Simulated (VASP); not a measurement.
# Vibrations of K2TiF6 at several levels of theory, part 2 of 4

How much do the zone-centre frequencies of K2TiF6 depend on the functional? The starting structure is a measured crystal structure from the Crystallography Open Database.

VASP 6.6.1.

## 2. Modes with LDA (continued)

Level of this step: LDA; plane waves and PAW (Ti_sv, K_sv, F) (VASP).

OUTCAR, selected parts (step 2):

```text
ion  position               nearest neighbor table
   1  0.000  0.000  0.000-   5 1.86   7 1.86   4 1.86   8 1.86   6 1.86   9 1.86
   2  0.667  0.333  0.295-   6 2.67   5 2.67   4 2.67   9 2.79   9 2.79   8 2.79   8 2.79   7 2.79
                             7 2.79   3 3.68   3 3.68   3 3.68
   3  0.333  0.667  0.705-   9 2.67   7 2.67   8 2.67   6 2.79   6 2.79   4 2.79   4 2.79   5 2.79
                             5 2.79   2 3.68   2 3.68   2 3.68
   4  0.839  0.678  0.768-   1 1.86   2 2.67   3 2.79   3 2.79
   5  0.322  0.161  0.768-   1 1.86   2 2.67   3 2.79   3 2.79
   6  0.839  0.161  0.768-   1 1.86   2 2.67   3 2.79   3 2.79
   7  0.678  0.839  0.232-   1 1.86   3 2.67   2 2.79   2 2.79
   8  0.161  0.322  0.232-   1 1.86   3 2.67   2 2.79   2 2.79
   9  0.161  0.839  0.232-   1 1.86   3 2.67   2 2.79   2 2.79

  LATTYP: Found a hexagonal cell.
 ALAT       =     5.5506589853
 C/A-ratio  =     0.7996876674

 Subroutine GETGRP returns: Found 12 space group operations
 (whereof 12 operations were pure point group operations)

The static configuration has the point symmetry D_3d.

 Found     34 irreducible k-points:

   k-points           NKPTS =     34   k-points in BZ     NKDIM =     34   number of bands    NBANDS=     45

   dimension x,y,z NGX =    42 NGY =   42 NGZ =   36
   dimension x,y,z NGXF=    84 NGYF=   84 NGZF=   72

   ENCUT  =  520.0 eV  38.22 Ry    6.18 a.u.  10.32 10.32  8.25*2*pi/ulx,y,z

   NELECT =      72.0000    total number of electrons

 k-points in reciprocal lattice and weights: Automatic mesh
   0.00000000  0.00000000  0.00000000       0.005
   0.16666667 -0.00000000  0.00000000       0.028
   0.33333333 -0.00000000  0.00000000       0.028
   0.50000000 -0.00000000  0.00000000       0.014
   0.16666667  0.16666667  0.00000000       0.028
   0.33333333  0.16666667  0.00000000       0.056
   0.33333333  0.33333333  0.00000000       0.009
   0.00000000  0.00000000  0.16666667       0.009
   0.16666667 -0.00000000  0.16666667       0.028
[...]
0.33333333  0.16666667  0.50000000       0.056
   0.33333333  0.33333333  0.50000000       0.009

 average (electrostatic) potential at core
       1 -81.2237       2 -33.6651       3 -33.6656       4 -77.7581       5 -77.8006
       6 -77.8006       7 -77.8073       8 -77.8092       9 -77.8073

 E-fermi :  -1.9037

 k-point     1 :       0.0000    0.0000    0.0000
  band No.  band energies     occupation
    ...
     32      -2.3573      2.00000
     33      -2.1988      2.00000
     34      -2.1937      2.00000
     35      -2.1768      2.00000
     36      -2.0503      2.00000
     37       2.8874      0.00000
     38       2.9508      0.00000
     39       2.9519      0.00000
     40       5.9310      0.00000
     41       5.9591      0.00000
    ...

 k-point     2 :       0.1667   -0.0000    0.0000
  band No.  band energies     occupation
    ...
     32      -2.3967      2.00000
     33      -2.2494      2.00000
     34      -2.1997      2.00000
     35      -2.1842      2.00000
     36      -2.1009      2.00000
     37       2.9055      0.00000
     38       2.9661      0.00000
     39       2.9969      0.00000
     40       5.8669      0.00000
     41       5.9434      0.00000
    ...

 k-point     3 :       0.3333   -0.0000    0.0000
  band No.  band energies     occupation
    ...
     32      -2.4611      2.00000
     33      -2.3789      2.00000
     34      -2.2850      2.00000
     35      -2.1970      2.00000
     36      -2.1529      2.00000
     37       2.9235      0.00000
     38       3.0096      0.00000
     39       3.0808      0.00000
     40       5.7063      0.00000
     41       5.9509      0.00000
    ...

  Total       -0.0571857     -0.1566230     -0.1308621      0.0000000     -0.1402691      0.0000000
  in kB       -0.7735938     -2.1187589     -1.7702713      0.0000000     -1.8975267      0.0000000
  external PRESSURE =      -1.5542080 kB  Pullay stress =       0.0000000 kB

  energy-cutoff  :      520.00
  volume of cell :      118.44
      direct lattice vectors                 reciprocal lattice vectors
     5.550658985  0.000000000  0.000000000     0.180158789  0.104014725  0.000000000
    -2.775329493  4.807011689  0.000000000     0.000000000  0.208029450  0.000000000
     0.000000000  0.000000000  4.438793537     0.000000000  0.000000000  0.225286441

 POSITION                                       TOTAL-FORCE (eV/Angst)
 -----------------------------------------------------------------------------------
      0.00000      0.00000      0.00000         0.000000     -0.077014     -0.061669
      2.77533      1.60234      1.30990         0.000000     -0.001061     -0.004533
     -0.00000      3.20467      3.12889         0.000000     -0.000162     -0.000546
      2.77533      3.25886      3.39196        -0.000000      0.101161      0.115923
      1.34074      0.77407      3.40696        -0.003032     -0.000367      0.005089
      4.20992      0.77407      3.40696         0.003032     -0.000367      0.005089
      1.43459      4.03294      1.03183         0.012248     -0.005006     -0.023779
      0.00000      1.54815      1.03183         0.000000     -0.012178     -0.011793
     -1.43459      4.03294      1.03183        -0.012248     -0.005006     -0.023779
 -----------------------------------------------------------------------------------
    total drift:                                0.000000      0.000119     -0.000441

  FREE ENERGIE OF THE ION-ELECTRON SYSTEM (eV)
  ---------------------------------------------------
  free  energy   TOTEN  =       -54.5991525398 eV

  energy  without entropy=      -54.5991525398  energy(sigma->0) =      -54.59915254

 Eigenvectors and eigenvalues of the dynamical matrix
 ----------------------------------------------------

   1 f  =   18.432993 THz   115.817909 2PiTHz  614.858455 cm-1    76.232698 meV
             X         Y         Z           dx          dy          dz
      0.000000  0.000000  0.000000    -0.000000    0.000000   -0.000000
      2.775329  1.602337  1.309899     0.000000   -0.000000   -0.011204
     -0.000000  3.204674  3.128894    -0.000000    0.000000    0.011204
      2.775329  3.258864  3.406965    -0.000000    0.331126    0.238705
      1.340735  0.774074  3.406965    -0.286764   -0.165563    0.238705
      4.209924  0.774074  3.406965     0.286764   -0.165563    0.238705
      1.434594  4.032938  1.031829     0.286764    0.165563   -0.238705
      0.000000  1.548148  1.031829     0.000000   -0.331126   -0.238705
     -1.434594  4.032938  1.031829    -0.286764    0.165563   -0.238705

   2 f  =   17.834703 THz   112.058746 2PiTHz  594.901670 cm-1    73.758373 meV
[...]
1.340735  0.774074  3.406965    -0.111598   -0.066116    0.104100
      4.209924  0.774074  3.406965    -0.286508    0.165190   -0.265430
      1.434594  4.032938  1.031829    -0.111598   -0.066116    0.104100
      0.000000  1.548148  1.031829     0.001264    0.201013    0.161331
     -1.434594  4.032938  1.031829    -0.286508    0.165190   -0.265430

   3 f  =   17.834703 THz   112.058746 2PiTHz  594.901670 cm-1    73.758373 meV
             X         Y         Z           dx          dy          dz
      0.000000  0.000000  0.000000    -0.405016   -0.535605   -0.000000
      2.775329  1.602337  1.309899     0.015005    0.019843   -0.000000
     -0.000000  3.204674  3.128894     0.015005    0.019843   -0.000000
      2.775329  3.258864  3.406965    -0.000956    0.265826    0.213348
      1.340735  0.774074  3.406965     0.266174    0.152964   -0.246391
      4.209924  0.774074  3.406965     0.034868   -0.021946    0.033042
      1.434594  4.032938  1.031829     0.266174    0.152964   -0.246391
      0.000000  1.548148  1.031829    -0.000956    0.265826    0.213348
     -1.434594  4.032938  1.031829     0.034868   -0.021946    0.033042

   4 f  =   17.364771 THz   109.106072 2PiTHz  579.226404 cm-1    71.814889 meV
             X         Y         Z           dx          dy          dz
      0.000000  0.000000  0.000000    -0.000000    0.000000    0.614186
      2.775329  1.602337  1.309899     0.000000   -0.000000    0.002277
     -0.000000  3.204674  3.128894     0.000000   -0.000000    0.002277
      2.775329  3.258864  3.406965     0.000000   -0.277498   -0.163673
      1.340735  0.774074  3.406965     0.240320    0.138749   -0.163673
      4.209924  0.774074  3.406965    -0.240320    0.138749   -0.163673
      1.434594  4.032938  1.031829     0.240320    0.138749   -0.163673
      0.000000  1.548148  1.031829     0.000000   -0.277498   -0.163673
     -1.434594  4.032938  1.031829    -0.240320    0.138749   -0.163673

   5 f  =   14.462507 THz    90.870609 2PiTHz  482.417295 cm-1    59.812095 meV
             X         Y         Z           dx          dy          dz
      0.000000  0.000000  0.000000    -0.000000    0.000000    0.000000
      2.775329  1.602337  1.309899     0.006730   -0.005090    0.000000
     -0.000000  3.204674  3.128894    -0.006730    0.005090   -0.000000
      2.775329  3.258864  3.406965    -0.014249   -0.282081   -0.203885
      1.340735  0.774074  3.406965     0.149387    0.105250   -0.131546
      4.209924  0.774074  3.406965     0.403008   -0.230128    0.335431
      1.434594  4.032938  1.031829    -0.149387   -0.105250    0.131546
      0.000000  1.548148  1.031829     0.014249    0.282081    0.203885
     -1.434594  4.032938  1.031829    -0.403008    0.230128   -0.335431

   6 f  =   14.462507 THz    90.870609 2PiTHz  482.417295 cm-1    59.812095 meV
             X         Y         Z           dx          dy          dz
      0.000000  0.000000  0.000000     0.000000   -0.000000   -0.000000
      2.775329  1.602337  1.309899     0.005090    0.006730    0.000000
     -0.000000  3.204674  3.128894    -0.005090   -0.006730   -0.000000
      2.775329  3.258864  3.406965    -0.010775    0.373013    0.269609
      1.340735  0.774074  3.406965     0.376556    0.209377   -0.311374
      4.209924  0.774074  3.406965     0.041178   -0.044243    0.041765
      1.434594  4.032938  1.031829    -0.376556   -0.209377    0.311374
      0.000000  1.548148  1.031829     0.010775   -0.373013   -0.269609
     -1.434594  4.032938  1.031829    -0.041178    0.044243   -0.041765

   7 f  =    8.869707 THz    55.730012 2PiTHz  295.861576 cm-1    36.682144 meV
             X         Y         Z           dx          dy          dz
      0.000000  0.000000  0.000000    -0.000000    0.000000   -0.000000
      2.775329  1.602337  1.309899    -0.000000    0.000000   -0.001919
     -0.000000  3.204674  3.128894     0.000000   -0.000000    0.001919
      2.775329  3.258864  3.406965     0.000000   -0.238748    0.331157
      1.340735  0.774074  3.406965     0.206762    0.119374    0.331157
      4.209924  0.774074  3.406965    -0.206762    0.119374    0.331157
      1.434594  4.032938  1.031829    -0.206762   -0.119374   -0.331157
      0.000000  1.548148  1.031829    -0.000000    0.238748   -0.331157
     -1.434594  4.032938  1.031829     0.206762   -0.119374   -0.331157

   8 f  =    8.665005 THz    54.443835 2PiTHz  289.033470 cm-1    35.835567 meV
             X         Y         Z           dx          dy          dz
      0.000000  0.000000  0.000000    -0.444758    0.336337   -0.000000
      2.775329  1.602337  1.309899     0.072569   -0.054879    0.000000
     -0.000000  3.204674  3.128894     0.072569   -0.054879    0.000000
      2.775329  3.258864  3.406965     0.251175    0.064607    0.203234
      1.340735  0.774074  3.406965     0.108943   -0.272063    0.131126
      4.209924  0.774074  3.406965    -0.111506    0.019449   -0.334360
      1.434594  4.032938  1.031829     0.108943   -0.272063    0.131126
      0.000000  1.548148  1.031829     0.251175    0.064607    0.203234
     -1.434594  4.032938  1.031829    -0.111506    0.019449   -0.334360

   9 f  =    8.665005 THz    54.443835 2PiTHz  289.033470 cm-1    35.835567 meV
             X         Y         Z           dx          dy          dz
      0.000000  0.000000  0.000000    -0.336337   -0.444758   -0.000000
      2.775329  1.602337  1.309899     0.054879    0.072569    0.000000
     -0.000000  3.204674  3.128894     0.054879    0.072569    0.000000
      2.775329  3.258864  3.406965     0.189945   -0.085434   -0.268748
      1.340735  0.774074  3.406965    -0.146725    0.056799    0.310380
      4.209924  0.774074  3.406965     0.144787    0.277247   -0.041632
      1.434594  4.032938  1.031829    -0.146725    0.056799    0.310380
      0.000000  1.548148  1.031829     0.189945   -0.085434   -0.268748
     -1.434594  4.032938  1.031829     0.144787    0.277247   -0.041632

  10 f  =    8.484211 THz    53.307868 2PiTHz  283.002805 cm-1    35.087860 meV
             X         Y         Z           dx          dy          dz
      0.000000  0.000000  0.000000    -0.000000   -0.000000    0.000000
      2.775329  1.602337  1.309899     0.008438   -0.006381    0.000000
     -0.000000  3.204674  3.128894    -0.008438    0.006381   -0.000000
      2.775329  3.258864  3.406965    -0.412916   -0.082187    0.130318
      1.340735  0.774074  3.406965    -0.192534    0.439518    0.084070
      4.209924  0.774074  3.406965     0.149085   -0.012191   -0.214388
    [... 204 further lines ...]
      1.434594  4.032938  1.031829    -0.000057   -0.000033    0.281389
      0.000000  1.548148  1.031829     0.000000    0.000066    0.281389
     -1.434594  4.032938  1.031829     0.000057   -0.000033    0.281389

 ELASTIC MODULI CONTR FROM IONIC RELAXATION (kBar)
 Direction    XX          YY          ZZ          XY          YZ          ZX
 --------------------------------------------------------------------------------
 XX        -896.1043   -321.7472   -512.1622      0.0000    202.5807     -0.0000
 YY        -321.7472   -896.1043   -512.1622      0.0000   -202.5807      0.0000
 ZZ        -512.1622   -512.1622   -696.2473      0.0000     -0.0000     -0.0000
 XY           0.0000      0.0000      0.0000   -287.1785      0.0000    202.5807
 YZ         202.5807   -202.5807      0.0000      0.0000   -545.6150      0.0000
 ZX          -0.0000      0.0000     -0.0000    202.5807      0.0000   -545.6151
 --------------------------------------------------------------------------------

 total charge
# of ion       s       p       d       tot
------------------------------------------
    1        2.240   6.357   1.759  10.357
    2        1.952   5.570   0.027   7.550
    3        1.952   5.570   0.027   7.550
    4        1.733   4.342   0.000   6.075
    5        1.733   4.342   0.000   6.075
    6        1.733   4.342   0.000   6.075
    7        1.733   4.342   0.000   6.075
    8        1.733   4.342   0.000   6.075
    9        1.733   4.342   0.000   6.075
--------------------------------------------------
tot         16.543  43.548   1.814  61.906

[... 3 further parts left out ...]
```

The last energy, forces, stress and levels in OUTCAR belong to the last displaced cell, not to the cell of POSCAR.

LDA: the zone-centre modes are at the top A1g (3) 614.9, Eu (4) 594.9, A2u (3) 579.2, Eg (4) 482.4 cm⁻¹, at the bottom A2u (1) 127.7, A1g (1) 123.6, Eg (1) 91.8, A2g 63.2 cm⁻¹, with 8 more of the listed ones between.

## 3. Modes with LDA at the measured cell

The atoms were first relaxed in the fixed cell, in a run that isn't shown.

INCAR reads:

```
SYSTEM = K2TiF6
PREC = Accurate
ENCUT = 520
EDIFF = 1E-08
NELM = 100
ISMEAR = 0
SIGMA = 0.03
LREAL = .FALSE.
ALGO = Normal
GGA = CA
NBANDS = 45
LASPH = .TRUE.
LORBIT = 11
LWAVE = .FALSE.
LCHARG = .FALSE.
KPAR = 16
IBRION = 6
NFREE = 2
POTIM = 0.015
NSW = 1
ISIF = 2
```

POSCAR reads:

```
K2TiF6
1.0
    5.7150000000      0.0000000000      0.0000000000
   -2.8575000000      4.9493351826      0.0000000000
    0.0000000000      0.0000000000      4.6560000000
Ti K F
1 2 6
Direct
    0.0000000000      0.0000000000      0.0000000000
    0.6666666667      0.3333333333      0.3083976057
    0.3333333333      0.6666666667      0.6916023943
    0.8435514368      0.6871028735      0.7752936085
    0.3128971265      0.1564485632      0.7752936085
    0.8435514368      0.1564485632      0.7752936085
    0.6871028735      0.8435514368      0.2247063915
    0.1564485632      0.3128971265      0.2247063915
    0.1564485632      0.8435514368      0.2247063915
```

KPOINTS reads:

```
Automatic mesh
0
Gamma
6 6 6
0 0 0
```

Potentials, in the order of the species: Ti_sv, K_sv and F (LDA family, release 64).

On the command line:

```bash
mpirun -np 16 vasp_std
```

What it wrote:

```text
[banner, memory and clock lines left out]
running   16 mpi-ranks, on    1 nodes
[...]
[... a notice as in an earlier step ...]

 LDA part: xc-table for (Slater(with rela. corr.)+CA(PZ))
 , standard interpolation
 POSCAR, INCAR and KPOINTS ok, starting setup
[...]
entering main loop
       N       E                     dE             d eps       ncg     rms          rms(c)
DAV:   1     0.814017009334E+03    0.81402E+03   -0.38170E+04  3060   0.164E+03
DAV:   2     0.181231964291E+02   -0.79589E+03   -0.77169E+03  3744   0.487E+02
DAV:   3    -0.594607354159E+02   -0.77584E+02   -0.77287E+02  3620   0.157E+02
DAV:   4    -0.636192724468E+02   -0.41585E+01   -0.41477E+01  4800   0.320E+01
[...]
DAV:  16    -0.544670013901E+02    0.33144E-06   -0.19774E-06  3811   0.727E-03    0.686E-04
DAV:  17    -0.544670014026E+02   -0.12464E-07   -0.11024E-07  4328   0.167E-03    0.613E-04
DAV:  18    -0.544670013969E+02    0.56916E-08   -0.21073E-08  2928   0.152E-03
   1 F= -.54467001E+02 E0= -.54467001E+02  d E =-.352981E-58
[... from here on, the cycles between the ionic steps are left out ...]
   2 F= -.54463485E+02 E0= -.54463485E+02  d E =-.205614E-55
   3 F= -.54463485E+02 E0= -.54463485E+02  d E =-.203363E-55
   4 F= -.54464053E+02 E0= -.54464053E+02  d E =-.103822E-55
   5 F= -.54464053E+02 E0= -.54464053E+02  d E =-.104063E-55
   6 F= -.54466848E+02 E0= -.54466848E+02  d E =-.539939E-58
   7 F= -.54466848E+02 E0= -.54466848E+02  d E =-.515250E-58
   8 F= -.54466922E+02 E0= -.54466922E+02  d E =-.425313E-11
   9 F= -.54466918E+02 E0= -.54466918E+02  d E =-.830452E-57
  10 F= -.54466739E+02 E0= -.54466739E+02  d E =-.517414E-58
  11 F= -.54466739E+02 E0= -.54466739E+02  d E =-.515702E-58
  12 F= -.54465722E+02 E0= -.54465722E+02  d E =-.298055E-57
  13 F= -.54465772E+02 E0= -.54465772E+02  d E =-.789907E-58
  14 F= -.54466207E+02 E0= -.54466207E+02  d E =-.326738E-56
  15 F= -.54466216E+02 E0= -.54466216E+02  d E =-.538802E-11
 Finite differences progress:
  Degree of freedom:   7/  7
  Displacement:        2/  2
  Total:              14/ 14
```

Elapsed: 4.3 min, on 16 MPI ranks of Intel Xeon 6975P-C (Granite Rapids), shared host; peak memory 16 GiB.

From OUTCAR (step 3):

```text
  Total       -2.8212962     -2.9100510     -2.9831364      0.0000000     -0.1409737      0.0000000
  in kB      -34.3228380    -35.4025964    -36.2917259      0.0000000     -1.7150334      0.0000000
  external PRESSURE =     -35.3390534 kB  Pullay stress =       0.0000000 kB

 POSITION                                       TOTAL-FORCE (eV/Angst)
 -----------------------------------------------------------------------------------
      0.00000      0.00000      0.00000        -0.000000     -0.070672     -0.061360
      2.85750      1.64978      1.43590         0.000000      0.001222      0.002012
     -0.00000      3.29956      3.22010         0.000000     -0.000087     -0.001219
      2.85750      3.40070      3.59477         0.000000      0.093934      0.104434
      1.34116      0.77432      3.60977        -0.004126     -0.000849      0.007263
      4.37384      0.77432      3.60977         0.004126     -0.000849      0.007263
      1.51634      4.17502      1.04623         0.013562     -0.004723     -0.022539
     -0.00000      1.54863      1.04623         0.000000     -0.013253     -0.013314
     -1.51634      4.17502      1.04623        -0.013562     -0.004723     -0.022539
 -----------------------------------------------------------------------------------
    total drift:                               -0.000000      0.000067     -0.000071

  FREE ENERGIE OF THE ION-ELECTRON SYSTEM (eV)
  ---------------------------------------------------
  free  energy   TOTEN  =       -54.4662161417 eV

  energy  without entropy=      -54.4662161416  energy(sigma->0) =      -54.46621614

[... 1 part as in an earlier step ...]

[... 2 further parts left out ...]
[key lines of the parts left out:]
E-fermi :  -2.5003
```

The last energy, forces and stress in OUTCAR belong to the last displaced cell, not to that of POSCAR.

With LDA at the measured cell the modes are at the top A1g (3) 593.4, Eu (4) 573.7 cm⁻¹, at the bottom Eg (1) 60.8, A2g -29.1 cm⁻¹, with 12 more of the listed ones between; A2g, real with LDA, turns imaginary. Imaginary, given as negative numbers: A2g.

(Part 2 of 4 ends here.)

[Lines on the potential files, build, host, timing and source positions are cut from VASP's logs without a mark.]

[Logs are printed without paths, hosts, clocks, repeated set-up lines and the standing remarks that a program may print on its own settings, such as how far it seeks lower states.]

[Hosts, paths, dates, database ids (printed as entryN), source tags and the programs' standing remarks are cut or masked in the printed files.]
